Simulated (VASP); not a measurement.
# ZrCu2 (Cmcm) in VASP: single point with PBEsol

Aim: the single point of ZrCu2 with PBEsol.

Everything below comes from runs of VASP 6.6.1. Logs are shortened: lines on timing, memory, paths and dates and some standing lists are left out, and cuts for length are marked.

**1. The cell of the first run**

It takes space group Cmcm (No. 63, orthorhombic). The conventional cell has a = 8.457 Å, b = 4.680 Å, c = 4.608 Å, α = 90.00°, β = 90.00°, γ = 90.00°. Within 3.6 Å of Zr (site symmetry m2m) lie 10 Cu at 2.70 to 2.87 Å and 4 Zr at 3.18 to 3.39 Å. Cu (site symmetry m) has 9 Cu at 2.60 to 3.53 Å and 5 Zr at 2.70 to 2.87 Å within 3.6 Å.

**2. Single point, PBEsol**

Input file INCAR:

```
PREC = Accurate
ENCUT = 520
EDIFF = 1E-6
ISMEAR = 1
SIGMA = 0.05
LREAL = False
LASPH = True
NELM = 80
ALGO = Normal
ISIF = 2
LWAVE = False
LCHARG = False
GGA = PS
NBANDS = 43
```

Input file KPOINTS:

```
regular mesh
0
Gamma
  6 6 5
```

Input file POSCAR:

```
ZrCu2
1.0
    4.2283400000     -2.3400000000      0.0000000000
    4.2283400000      2.3400000000      0.0000000000
    0.0000000000      0.0000000000      4.6075200000
Zr Cu
2 4
Direct
    0.2339600000      0.7660400000      0.7500000000
    0.7660400000      0.2339600000      0.2500000000
    0.8957100000      0.4660400000      0.7500000000
    0.5339600000      0.1042900000      0.7500000000
    0.4660400000      0.8957100000      0.2500000000
    0.1042900000      0.5339600000      0.2500000000
```

Potentials or basis: VASP PAW PBE potentials, release 64 (Zr_sv, Cu).

Run with:

```sh
cat potpaw_PBE.64/Zr_sv/POTCAR potpaw_PBE.64/Cu/POTCAR > POTCAR
mpirun -np 1 vasp_std > vasp.out
```

OUTCAR:

```text
PREC = Accurate
   ENCUT = 520
   EDIFF = 1E-6
   ISMEAR = 1
   LREAL = False
   LASPH = True
   NELM = 80
   ISIF = 2
   GGA = PS

 ion  position               nearest neighbor table
   1  0.234  0.766  0.750-   3 2.70   4 2.70   3 2.72   4 2.72   6 2.78   5 2.78   6 2.78   5 2.78
                             3 2.87   4 2.87   2 3.18   2 3.18   2 3.39   2 3.39
   2  0.766  0.234  0.250-   5 2.70   6 2.70   5 2.72   6 2.72   4 2.78   3 2.78   4 2.78   3 2.78
                             6 2.87   5 2.87   1 3.18   1 3.18   1 3.39   1 3.39
   3  0.896  0.466  0.750-   6 2.60   6 2.60   4 2.62   4 2.62   1 2.70   1 2.72   2 2.78   2 2.78
                             1 2.87
   4  0.534  0.104  0.750-   5 2.60   5 2.60   3 2.62   3 2.62   1 2.70   1 2.72   2 2.78   2 2.78
                             1 2.87
   5  0.466  0.896  0.250-   4 2.60   4 2.60   6 2.62   6 2.62   2 2.70   2 2.72   1 2.78   1 2.78
                             2 2.87
   6  0.104  0.534  0.250-   3 2.60   3 2.60   5 2.62   5 2.62   2 2.70   2 2.72   1 2.78   1 2.78
                             2 2.87

  LATTYP: Found a base centered orthorhombic cell.
 ALAT       =     4.6800000000
 B/A-ratio  =     1.8069829060
 C/A-ratio  =     0.9845128205

  Lattice vectors:

 A1 = (  -4.2283400000,  -2.3400000000,   0.0000000000)
 A2 = (   4.2283400000,  -2.3400000000,   0.0000000000)
 A3 = (   0.0000000000,   0.0000000000,   4.6075200000)

Analysis of symmetry for initial positions (statically):
=====================================================================
 Subroutine PRICEL returns:
 Original cell was already a primitive cell.

 Routine SETGRP: Setting up the symmetry group for a
 base centered orthorhombic supercell.

 Subroutine GETGRP returns: Found  8 space group operations
 (whereof  4 operations were pure point group operations)
 out of a pool of  8 trial point group operations.

The static configuration has the point symmetry C_2h.
 The point group associated with its full space group is D_2h.

Analysis of symmetry for dynamics (positions and initial velocities):
=====================================================================
 Subroutine PRICEL returns:
 Original cell was already a primitive cell.

 Routine SETGRP: Setting up the symmetry group for a
 base centered orthorhombic supercell.

 Subroutine GETGRP returns: Found  8 space group operations
 (whereof  4 operations were pure point group operations)
 out of a pool of  8 trial point group operations.

The dynamic configuration has the point symmetry C_2h.
 The point group associated with its full space group is D_2h.

 Subroutine INISYM returns: Found  8 space group operations
 (whereof  4 operations are pure point group operations),
 and found     1 'primitive' translations

[... 107 lines left out ...]
   NFREE  =      0    steps in history (QN), initial steepest desc. (CG)
   ISIF   =      2    stress and relaxation
   ISYM   =      2    0-nonsym 1-usesym 2-fastsym
   POTIM  = 0.5000    time-step for ionic-motion
   TEBEG  =    0.0;   TEEND  =   0.0 temperature during run
   PSTRESS=    0.0 pullay stress
   NELECT =      68.0000    total number of electrons
   NUPDOWN=      -1.0000    fix difference up-down
   EMIN   =  10.00;   EMAX   =-10.00  energy-range for DOS
   EFERMI =   0.00;   METHOD = LEGACY
   ISMEAR =     1;   SIGMA  =   0.05  broadening in eV -4-tet -1-fermi 0-gaus
   EFERMI_NEDOS =   21; number of points for ismear=-14 and -15
   IALGO  =     38    algorithm
   IMIX   =      4    mixing-type and parameters
     AMIX     =   0.40;   BMIX     =  1.00
     AMIX_MAG =   1.60;   BMIX_MAG =  1.00
  volume/ion in A,a.u.               =      15.20       102.55
  Fermi-wavevector in a.u.,A,eV,Ry     =   1.484625  2.805535 29.988761  2.204112
  Thomas-Fermi vector in A             =   2.598139
   LORBIT       =      0    0 simple, 1 ext, 2 COOP (PROOUT), +10 PAW based schemes
   GGA     = PS    functional components
   LHFCALC =     F    Hartree Fock is set to
   AEXX    =    0.0000 exact exchange contribution
   IVDW    =     0    specifies the selected vdW correction
   LEPSILON=     F    determine dielectric tensor
   LRPA    =     F    only Hartree local field effects (RPA)
 non-spin polarized calculation
 Methfessel and Paxton  Order N= 1 SIGMA  =   0.05
  energy-cutoff  :      520.00
  volume of cell :       91.18
 maximum number of plane-waves:      2484
   NGX = 17   NGY = 17   NGZ = 17

 number of electron      67.9999977 magnetization

 Free energy of the ion-electron system (eV)
  ---------------------------------------------------
  ext. energy  EPLUGINS =         0.00000000
  ---------------------------------------------------
  free energy    TOTEN  =       -36.13268297 eV

  energy without entropy =      -36.13200434  energy(sigma->0) =      -36.13245676

 E-fermi :   8.6882     XC(G=0): -12.2338

 val. band max:        8.6876274587   @ k =  -0.3333   0.3333   0.0000
 cond. band min:       8.6958784370   @ k =   0.1667   0.0000   0.2000
 fundamental gap:      0.0082509783
 Fermi energy:         8.6881879513

 k-point     1 :       0.0000    0.0000    0.0000
  band No.  band energies     occupation
      1     -40.2043      2.00000
      2     -40.1272      2.00000
      3     -18.4178      2.00000
      4     -18.4177      2.00000
      5     -18.4123      2.00000
      6     -18.3271      2.00000
[... 1093 lines left out ...]
     42      12.1513      0.00000
     43      13.1773      0.00000

 [... further k-points ...]
[... 5 lines left out ...]
  --------------------------------------------------------------------------------------
  -------------------------------------------------------------------------------------
  Total       -1.2208775     -1.4708531     -1.4632609      0.0000000      0.0000000      0.0000000
  in kB      -21.4535750    -25.8462116    -25.7127997      0.0000000      0.0000000      0.0000000
  external PRESSURE =     -24.3375288 kB  Pullay stress =       0.0000000 kB

 VOLUME and BASIS-vectors are now :
 -----------------------------------------------------------------------------
  energy-cutoff  :      520.00
  volume of cell :       91.18
      direct lattice vectors                 reciprocal lattice vectors
     4.228340000 -2.340000000  0.000000000     0.118249715 -0.213675214  0.000000000
     4.228340000  2.340000000  0.000000000     0.118249715  0.213675214  0.000000000
     0.000000000  0.000000000  4.607520000     0.000000000  0.000000000  0.217036497

 POSITION                                       TOTAL-FORCE (eV/Angst)
 -----------------------------------------------------------------------------------
      4.22834      1.24507      3.45564         0.000000      0.031784      0.000000
      4.22834     -1.24507      1.15188         0.000000     -0.031784      0.000000
      5.75794     -1.00543      3.45564        -0.014604      0.001250     -0.000000
      2.69874     -1.00543      3.45564         0.014604      0.001250     -0.000000
      5.75794      1.00543      1.15188        -0.014604     -0.001250      0.000000
      2.69874      1.00543      1.15188         0.014604     -0.001250      0.000000
 -----------------------------------------------------------------------------------
    total drift:                                0.000000      0.000000     -0.000000

  FREE ENERGIE OF THE ION-ELECTRON SYSTEM (eV)
  ---------------------------------------------------
  free  energy   TOTEN  =       -36.1326829742 eV

  energy  without entropy=      -36.1320043433  energy(sigma->0) =      -36.13245676
```

It took 2.7 min on 1 thread of Intel Xeon 8259CL, shared host; peak memory 0.25 GiB.

Results:

| Item | Value |
| --- | --- |
| Free energy | -36.1327 eV |
| Pressure | -2.4 GPa |
| Largest force | 0.032 eV/Å |
| Band gap on the k mesh | zero (bands 34 and 35 overlap by 0.24 eV) |

Forces on the atoms (eV/Å):
```
Zr   0.000  0.032  0.000
Zr   0.000 -0.032  0.000
Cu  -0.015  0.001  0.000
Cu   0.015  0.001  0.000
Cu  -0.015 -0.001  0.000
Cu   0.015 -0.001  0.000
```

Stress tensor (GPa, compression positive):
```
-2.15  0.00  0.00
 0.00 -2.58  0.00
 0.00  0.00 -2.57
```

Caveat: the PAW data sets were made with another functional, which shifts forces and pressure a little.
